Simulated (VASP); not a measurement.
# MnAu2: input slips in a relaxation and what they do, part 2 of 2

Some relaxations of MnAu2 get a fault in the input on purpose. Which of them show, and how? The starting structure is a computed structure from the Materials Project. The first relaxation on each setting starts from this cell expanded by 3 % in volume.

VASP 6.6.1.

Results so far: reference 15.98 Å³ an atom; a smearing far too wide 15.79 Å³ an atom.

## 4. Relaxation with too few electronic steps

Level of this step: PBEsol, spin-polarised from a ferromagnetic start; plane waves and PAW (Au, Mn_pv) (VASP).

A slip made on purpose: too few electronic steps. Against step 2 the input has NELM = 4 (also changed: NSW).

INCAR reads:

```
SYSTEM = MnAu2
PREC = Accurate
ENCUT = 450
EDIFF = 1E-06
NELM = 4
ISMEAR = 1
SIGMA = 0.15
LREAL = .FALSE.
ALGO = Normal
GGA = PS
NBANDS = 28
ISPIN = 2
MAGMOM = 0 0 4
LASPH = .TRUE.
LMAXMIX = 4
LORBIT = 11
LWAVE = .FALSE.
LCHARG = .FALSE.
KPAR = 8
IBRION = 2
NSW = 30
ISIF = 3
EDIFFG = -0.006
```

POSCAR reads:

```
MnAu2
1.0
    0.0000000000     -3.4217849081      0.0000000000
   -3.4217849081      0.0000000000      0.0000000000
    1.7108924541     -1.7108924541     -4.4210032592
Au Mn
2 1
Direct
    0.3396722200      0.6603277800      0.3206555600
    0.6603277800      0.3396722200      0.6793444400
    0.0000000000      0.0000000000      0.0000000000
```

KPOINTS reads:

```
Automatic mesh
0
Gamma
12 12 12
0 0 0
```

PAW data sets: Au and Mn_pv (PBE family, release 64).

Started as:

```bash
$ mpirun -np 8 vasp_std
```

Output:

```text
[... set-up lines as in an earlier step ...]
 entering main loop
       N       E                     dE             d eps       ncg     rms          rms(c)
DAV:   1     0.269973155221E+03    0.26997E+03   -0.16800E+04 18752   0.119E+03
DAV:   2    -0.889589121297E+01   -0.27887E+03   -0.26215E+03 18660   0.331E+02
DAV:   3    -0.191502684434E+02   -0.10254E+02   -0.10105E+02 20332   0.713E+01
DAV:   4    -0.192568564274E+02   -0.10659E+00   -0.10653E+00 20392   0.708E+00
 -----------------------------------------------------------------------------
|                                                                             |
|           W    W    AA    RRRRR   N    N  II  N    N   GGGG   !!!           |
|           W    W   A  A   R    R  NN   N  II  NN   N  G    G  !!!           |
|           W    W  A    A  R    R  N N  N  II  N N  N  G       !!!           |
|           W WW W  AAAAAA  RRRRR   N  N N  II  N  N N  G  GGG   !            |
|           WW  WW  A    A  R   R   N   NN  II  N   NN  G    G                |
|           W    W  A    A  R    R  N    N  II  N    N   GGGG   !!!           |
[...]
|     E        R    R   R    R   O     O  R    R      ###     ###     ###     |
|     EEEEEEE  R     R  R     R  OOOOOOO  R     R     ###     ###     ###     |
|                                                                             |
|     Orbital orthonormalization failed in the inversion of matrix            |
|     LAPACK: Routine ZPOTRF failed! kpoint: 1 spin: 1                        |
|                                                                             |
|     Possible solutions for this issue are:                                  |
|     - Please check whether the atoms are too close to each other.           |
|     - Decreasing POTIM might help during relaxations or MDs.                |
|     - Deleting CHGCAR or WAVECAR if incompatible with the structure.        |
|     - Try calculating without symmetrizing (ISYM = 0 or ISYM = -1).         |
|     - As last resort: using a different PAW for some of the atoms.          |
|                                                                             |
|       ---->  I REFUSE TO CONTINUE WITH THIS SICK JOB ... BYE!!! <----       |
|                                                                             |
 -----------------------------------------------------------------------------

1
1
1
1
1
1
1
1
```

Wall time 19 s (8 MPI ranks of AMD EPYC 7R43, shared host).

VASP stopped with this message: “Orbital orthonormalization failed in the inversion of matrix LAPACK: Routine ZPOTRF failed! kpoint: 1 spin: 1”.

## 5. Relaxation with a leftover external pressure of 100 kbar

A slip made on purpose: a leftover external pressure of 100 kbar. Against step 2 the input has PSTRESS = 100 (also changed: NELM).

INCAR: that of step 4 with these lines changed.

```diff
@@ -4,3 +4,3 @@
 EDIFF = 1E-06
-NELM = 4
+NELM = 60
 ISMEAR = 1
@@ -20,4 +20,5 @@
 IBRION = 2
-NSW = 30
+NSW = 50
 ISIF = 3
 EDIFFG = -0.006
+PSTRESS = 100
```

POSCAR is that of step 4.

KPOINTS is that of step 4.

Started as:

```bash
$ mpirun -np 8 vasp_std
```

Output:

```text
[... set-up lines as in an earlier step ...]
 entering main loop
       N       E                     dE             d eps       ncg     rms          rms(c)
[... 4 cycles as in an earlier step ...]
DAV:   5    -0.192588533209E+02   -0.19969E-02   -0.19969E-02 19828   0.982E-01    0.141E+01
DAV:   6    -0.180680923160E+02    0.11908E+01   -0.69186E+00 19484   0.292E+01    0.115E+01
DAV:   7    -0.177332522018E+02    0.33484E+00   -0.18983E+00 19612   0.286E+01    0.770E+00
DAV:   8    -0.176259225032E+02    0.10733E+00   -0.28016E-01 19628   0.555E+00    0.380E+00
[...]
DAV:  12    -0.176168675662E+02   -0.19720E-04   -0.15765E-04 19796   0.863E-02    0.401E-02
DAV:  13    -0.176168700728E+02   -0.25066E-05   -0.80686E-06 20212   0.197E-02    0.138E-02
DAV:  14    -0.176168698343E+02    0.23847E-06   -0.14851E-06 14956   0.892E-03
   1 F= -.14386028E+02 E0= -.14386381E+02  d E =-.143860E+02  mag=     4.0575
[... from here on, the cycles between the ionic steps are left out ...]
   2 F= -.12567525E+02 E0= -.12567333E+02  d E =0.181850E+01  mag=     0.0000
   3 F= -.12799348E+02 E0= -.12797216E+02  d E =0.158668E+01  mag=     0.0001
   4 F= -.13274088E+02 E0= -.13273406E+02  d E =0.111194E+01  mag=    -0.0000
   5 F= -.13302062E+02 E0= -.13301620E+02  d E =0.108397E+01  mag=     0.0005
   6 F= -.13302103E+02 E0= -.13301636E+02  d E =0.108392E+01  mag=     0.0000
   7 F= -.13303880E+02 E0= -.13303541E+02  d E =-.177710E-02  mag=    -0.0000
   8 F= -.13303888E+02 E0= -.13303544E+02  d E =-.178471E-02  mag=    -0.0004
   9 F= -.13304012E+02 E0= -.13303655E+02  d E =-.123703E-03  mag=     0.0005
  10 F= -.13304114E+02 E0= -.13303763E+02  d E =-.225937E-03  mag=     0.0000
  11 F= -.13304436E+02 E0= -.13304017E+02  d E =-.321652E-03  mag=    -0.0019
[...]
hard stop encountered!  aborting job ...
[...]
soft stop encountered!  aborting job ...
  12 F= -.13309019E+02 E0= -.13308229E+02  d E =-.236849E-02  mag=    -0.0053
 deleting file STOPCAR
```

Wall time 6.8 min (8 MPI ranks); peak memory 3.2 GiB.

The run was stopped at its time limit, after 12 ionic steps.

## 6. Relaxation with a loose electronic threshold

A slip made on purpose: a loose electronic threshold. Against step 2 the input has EDIFF = 0.01 (also changed: NELM and NSW).

INCAR: that of step 5 with these lines changed.

```diff
@@ -3,3 +3,3 @@
 ENCUT = 450
-EDIFF = 1E-06
+EDIFF = 0.01
 NELM = 60
@@ -20,5 +20,4 @@
 IBRION = 2
-NSW = 50
+NSW = 30
 ISIF = 3
 EDIFFG = -0.006
-PSTRESS = 100
```

POSCAR is that of step 5.

KPOINTS is that of step 5.

Started as:

```bash
$ mpirun -np 8 vasp_std
```

Output:

```text
[... set-up lines as in an earlier step ...]
 entering main loop
       N       E                     dE             d eps       ncg     rms          rms(c)
[... 8 cycles as in an earlier step ...]
DAV:   9    -0.176169730706E+02    0.89494E-02   -0.37449E-02 21344   0.243E+00
   1 F= -.17616973E+02 E0= -.17617330E+02  d E =-.176170E+02  mag=     4.0894
[... from here on, the cycles between the ionic steps are left out ...]
   2 F= -.17685495E+02 E0= -.17685910E+02  d E =-.685221E-01  mag=     4.0268
   3 F= -.17723509E+02 E0= -.17723614E+02  d E =-.106536E+00  mag=     3.9520
   5 F= -.17739997E+02 E0= -.17740332E+02  d E =-.123024E+00  mag=     3.9599
   7 F= -.17739154E+02 E0= -.17739553E+02  d E =-.122181E+00  mag=     3.9794
   9 F= -.17741888E+02 E0= -.17742245E+02  d E =-.353117E-02  mag=     3.9643
  11 F= -.17741912E+02 E0= -.17742241E+02  d E =-.355502E-02  mag=     3.9633
  13 F= -.17741791E+02 E0= -.17742166E+02  d E =-.343399E-02  mag=     3.9672
  15 F= -.17742888E+02 E0= -.17743231E+02  d E =-.109741E-02  mag=     3.9658
  17 F= -.17742116E+02 E0= -.17742456E+02  d E =-.325896E-03  mag=     3.9665
  19 F= -.17742586E+02 E0= -.17742944E+02  d E =-.795020E-03  mag=     3.9665
  21 F= -.17742533E+02 E0= -.17742888E+02  d E =-.742700E-03  mag=     3.9664
  23 F= -.17742528E+02 E0= -.17742882E+02  d E =0.527976E-05  mag=     3.9664
  25 F= -.17742528E+02 E0= -.17742882E+02  d E =0.522039E-05  mag=     3.9664
  27 F= -.17742530E+02 E0= -.17742885E+02  d E =-.194778E-05  mag=     3.9664
  29 F= -.17742531E+02 E0= -.17742885E+02  d E =-.268020E-05  mag=     3.9664
  30 F= -.17742531E+02 E0= -.17742886E+02  d E =-.330842E-05  mag=     3.9665
[...]
opt :   0.0155  next Energy=   -17.742532 (dE=-0.382E-05)
```

It took 4.7 min on 8 MPI ranks; peak memory 3.1 GiB.

OUTCAR, selected parts (step 6):

```text
  Total        0.0512299      0.0512299      0.0935539      0.0000000      0.0000000     -0.0000000
  in kB        1.7134411      1.7134411      3.1290129      0.0000000      0.0000000     -0.0000000
  external PRESSURE =       2.1852984 kB  Pullay stress =       0.0000000 kB

 POSITION                                       TOTAL-FORCE (eV/Angst)
 -----------------------------------------------------------------------------------
     -1.67078     -1.67078     -1.38249        -0.000000      0.000000      0.016634
      0.00000     -3.34155     -2.90762         0.000000     -0.000000     -0.016634
     -0.00000     -0.00000     -0.00000        -0.000000      0.000000      0.000000
 -----------------------------------------------------------------------------------
    total drift:                                0.000000     -0.000000      0.000000

  FREE ENERGIE OF THE ION-ELECTRON SYSTEM (eV)
  ---------------------------------------------------
  free  energy   TOTEN  =       -17.7425313646 eV

  energy  without entropy=      -17.7435956709  energy(sigma->0) =      -17.74288613

 magnetization (x)
# of ion       s       p       d       tot
------------------------------------------
    1       -0.034  -0.027   0.097   0.037
    2       -0.034  -0.027   0.097   0.037
    3        0.024   0.015   3.746   3.786
--------------------------------------------------
tot         -0.043  -0.038   3.941   3.860

[... 1 part as in an earlier step ...]

[... 2 further parts left out ...]
[key lines of the parts left out:]
E-fermi :   9.1889
```

The relaxation used up its 30 ionic steps (NSW) before forces and stress met EDIFFG.

## 7. Relaxation with spin polarisation switched off

A slip made on purpose: spin polarisation switched off. Against step 2 the input has no ISPIN and no MAGMOM (also changed: NBANDS and LMAXMIX). This run starts from the cell of an earlier relaxation, which isn't shown; the restart sets up the plane waves anew.

INCAR reads:

```
SYSTEM = MnAu2
PREC = Accurate
ENCUT = 450
EDIFF = 1E-06
NELM = 100
ISMEAR = 1
SIGMA = 0.15
LREAL = .FALSE.
ALGO = Normal
GGA = PS
NBANDS = 23
LASPH = .TRUE.
LORBIT = 11
LWAVE = .FALSE.
LCHARG = .FALSE.
KPAR = 8
IBRION = 2
NSW = 50
ISIF = 3
EDIFFG = -0.006
```

POSCAR reads:

```
MnAu2
1.0
    0.0000000000     -3.2601668069      0.0000000000
   -3.2601668069      0.0000000000      0.0000000000
    1.6300834035     -1.6300834035     -4.2172631327
Au Mn
2 1
Direct
    0.3392037314      0.6607962686      0.3215925372
    0.6607962686      0.3392037314      0.6784074628
    0.0000000000      0.0000000000      0.0000000000
```

KPOINTS is that of step 6.

Started as:

```bash
$ mpirun -np 8 vasp_std
```

Output:

```text
[... set-up lines as in an earlier step ...]
 entering main loop
       N       E                     dE             d eps       ncg     rms          rms(c)
DAV:   1     0.273977715306E+03    0.27398E+03   -0.17423E+04  7770   0.150E+03
DAV:   2    -0.871852266311E+01   -0.28270E+03   -0.27008E+03  8065   0.395E+02
DAV:   3    -0.182471266605E+02   -0.95286E+01   -0.93249E+01  8633   0.799E+01
DAV:   4    -0.183539676848E+02   -0.10684E+00   -0.10676E+00  8275   0.830E+00
[...]
DAV:  12    -0.160303985716E+02   -0.11713E-05   -0.42094E-05  8443   0.535E-02    0.266E-02
DAV:  13    -0.160303969696E+02    0.16019E-05   -0.17354E-05  8165   0.451E-02    0.555E-03
DAV:  14    -0.160303968331E+02    0.13656E-06   -0.49723E-07  4057   0.768E-03
   1 F= -.16030397E+02 E0= -.16029595E+02  d E =-.160304E+02
[...]
2 F= -.16030386E+02 E0= -.16029594E+02  d E =0.111409E-04
[...]
3 F= -.16030411E+02 E0= -.16029613E+02  d E =-.137196E-04
[...]
4 F= -.16030410E+02 E0= -.16029612E+02  d E =-.135603E-04
[...]
reached required accuracy - stopping structural energy minimisation
```

Wall time 44 s (8 MPI ranks); peak memory 2 GiB.

OUTCAR, selected parts (step 7):

```text
  Total       -0.0066424     -0.0066424      0.0177029      0.0000000      0.0000000     -0.0000000
  in kB       -0.2375661     -0.2375661      0.6331473      0.0000000      0.0000000     -0.0000000
  external PRESSURE =       0.0526717 kB  Pullay stress =       0.0000000 kB

 POSITION                                       TOTAL-FORCE (eV/Angst)
 -----------------------------------------------------------------------------------
     -1.62968     -1.62968     -1.35606        -0.000000      0.000000      0.002283
      0.00000     -3.25935     -2.86078         0.000000     -0.000000     -0.002283
     -0.00000     -0.00000     -0.00000         0.000000      0.000000      0.000000
 -----------------------------------------------------------------------------------
    total drift:                                0.000000     -0.000000      0.000000

  FREE ENERGIE OF THE ION-ELECTRON SYSTEM (eV)
  ---------------------------------------------------
  free  energy   TOTEN  =       -16.0304103934 eV

  energy  without entropy=      -16.0280164123  energy(sigma->0) =      -16.02961240

[... 1 part as in an earlier step ...]

[... 3 further parts left out ...]
[key lines of the parts left out:]
E-fermi :   9.9445
```

With spin polarisation switched off the cell ends at 14.932 Å³ an atom, -6.54 % from the reference, with the moments of the reference lost.

## 8. The runs compared

| run | ended | volume (Å³/atom) | change (%) | pressure left (GPa) | core minutes |
| --- | --- | --- | --- | --- | --- |
| reference | converged | 15.978 | - | 0.04 | 68.7 |
| a smearing far too wide | converged | 15.794 | -1.15 | 0.01 | 51.9 |
| too few electronic steps | stopped by VASP | - | - | - | 2.59 |
| a leftover external pressure of 100 kbar | cut off by time | - | - | - | 54.4 |
| a loose electronic threshold | not converged | - | - | - | 37.9 |
| spin polarisation switched off | converged | 14.932 | -6.54 | 0.01 | 23.9 |

Core minutes are wall time times ranks, summed over the relaxations behind a row (those for a bulk modulus apart), on shared hosts.

## 9. Summary of results

```yaml
volume_of_the_reference: 15.98 Å³/atom
volume_against_the_reference_a_smearing_far_too_wide: -1.15 %
volume_against_the_reference_spin_polarisation_switched_off: -6.54 %
run_with_too_few_electronic_steps: stopped by VASP
run_with_a_leftover_external_pressure_of_100_kbar: cut off by time
run_with_a_loose_electronic_threshold: not converged
```

In words: VASP stopped by itself in the run with too few electronic steps. The run with a loose electronic threshold didn't converge. The run with a leftover external pressure of 100 kbar was cut off by time, so it gives no result to compare. Finished, but with signs in the output that stand out against the reference: a smearing far too wide, with the volume changed by -1.1 %, with the moments of the reference lost, a by -1.2 % and c by +1.2 % (signs: a largest site moment of 0.00 μB against 3.79 μB and a large entropy term in the energy); spin polarisation switched off, with the volume changed by -6.5 %, with the moments of the reference lost (signs: no moments, where the reference has up to 3.79 μB and -19.7 GPa at the first ionic step (of the first relaxations, not shown; reference: -9.8 GPa)). The reference was restarted once and some of the runs with a slip weren't, so their cells may not have settled fully. Further runs on this material are not shown.

[Lines on the potential files, build, host, timing and source positions are cut from VASP's logs without a mark.]

[Logs are printed without paths, hosts, clocks, repeated set-up lines and the standing remarks that a program may print on its own settings, such as how far it seeks lower states.]

[Hosts, paths, dates, database ids (printed as entryN), source tags and the programs' standing remarks are cut or masked in the printed files.]
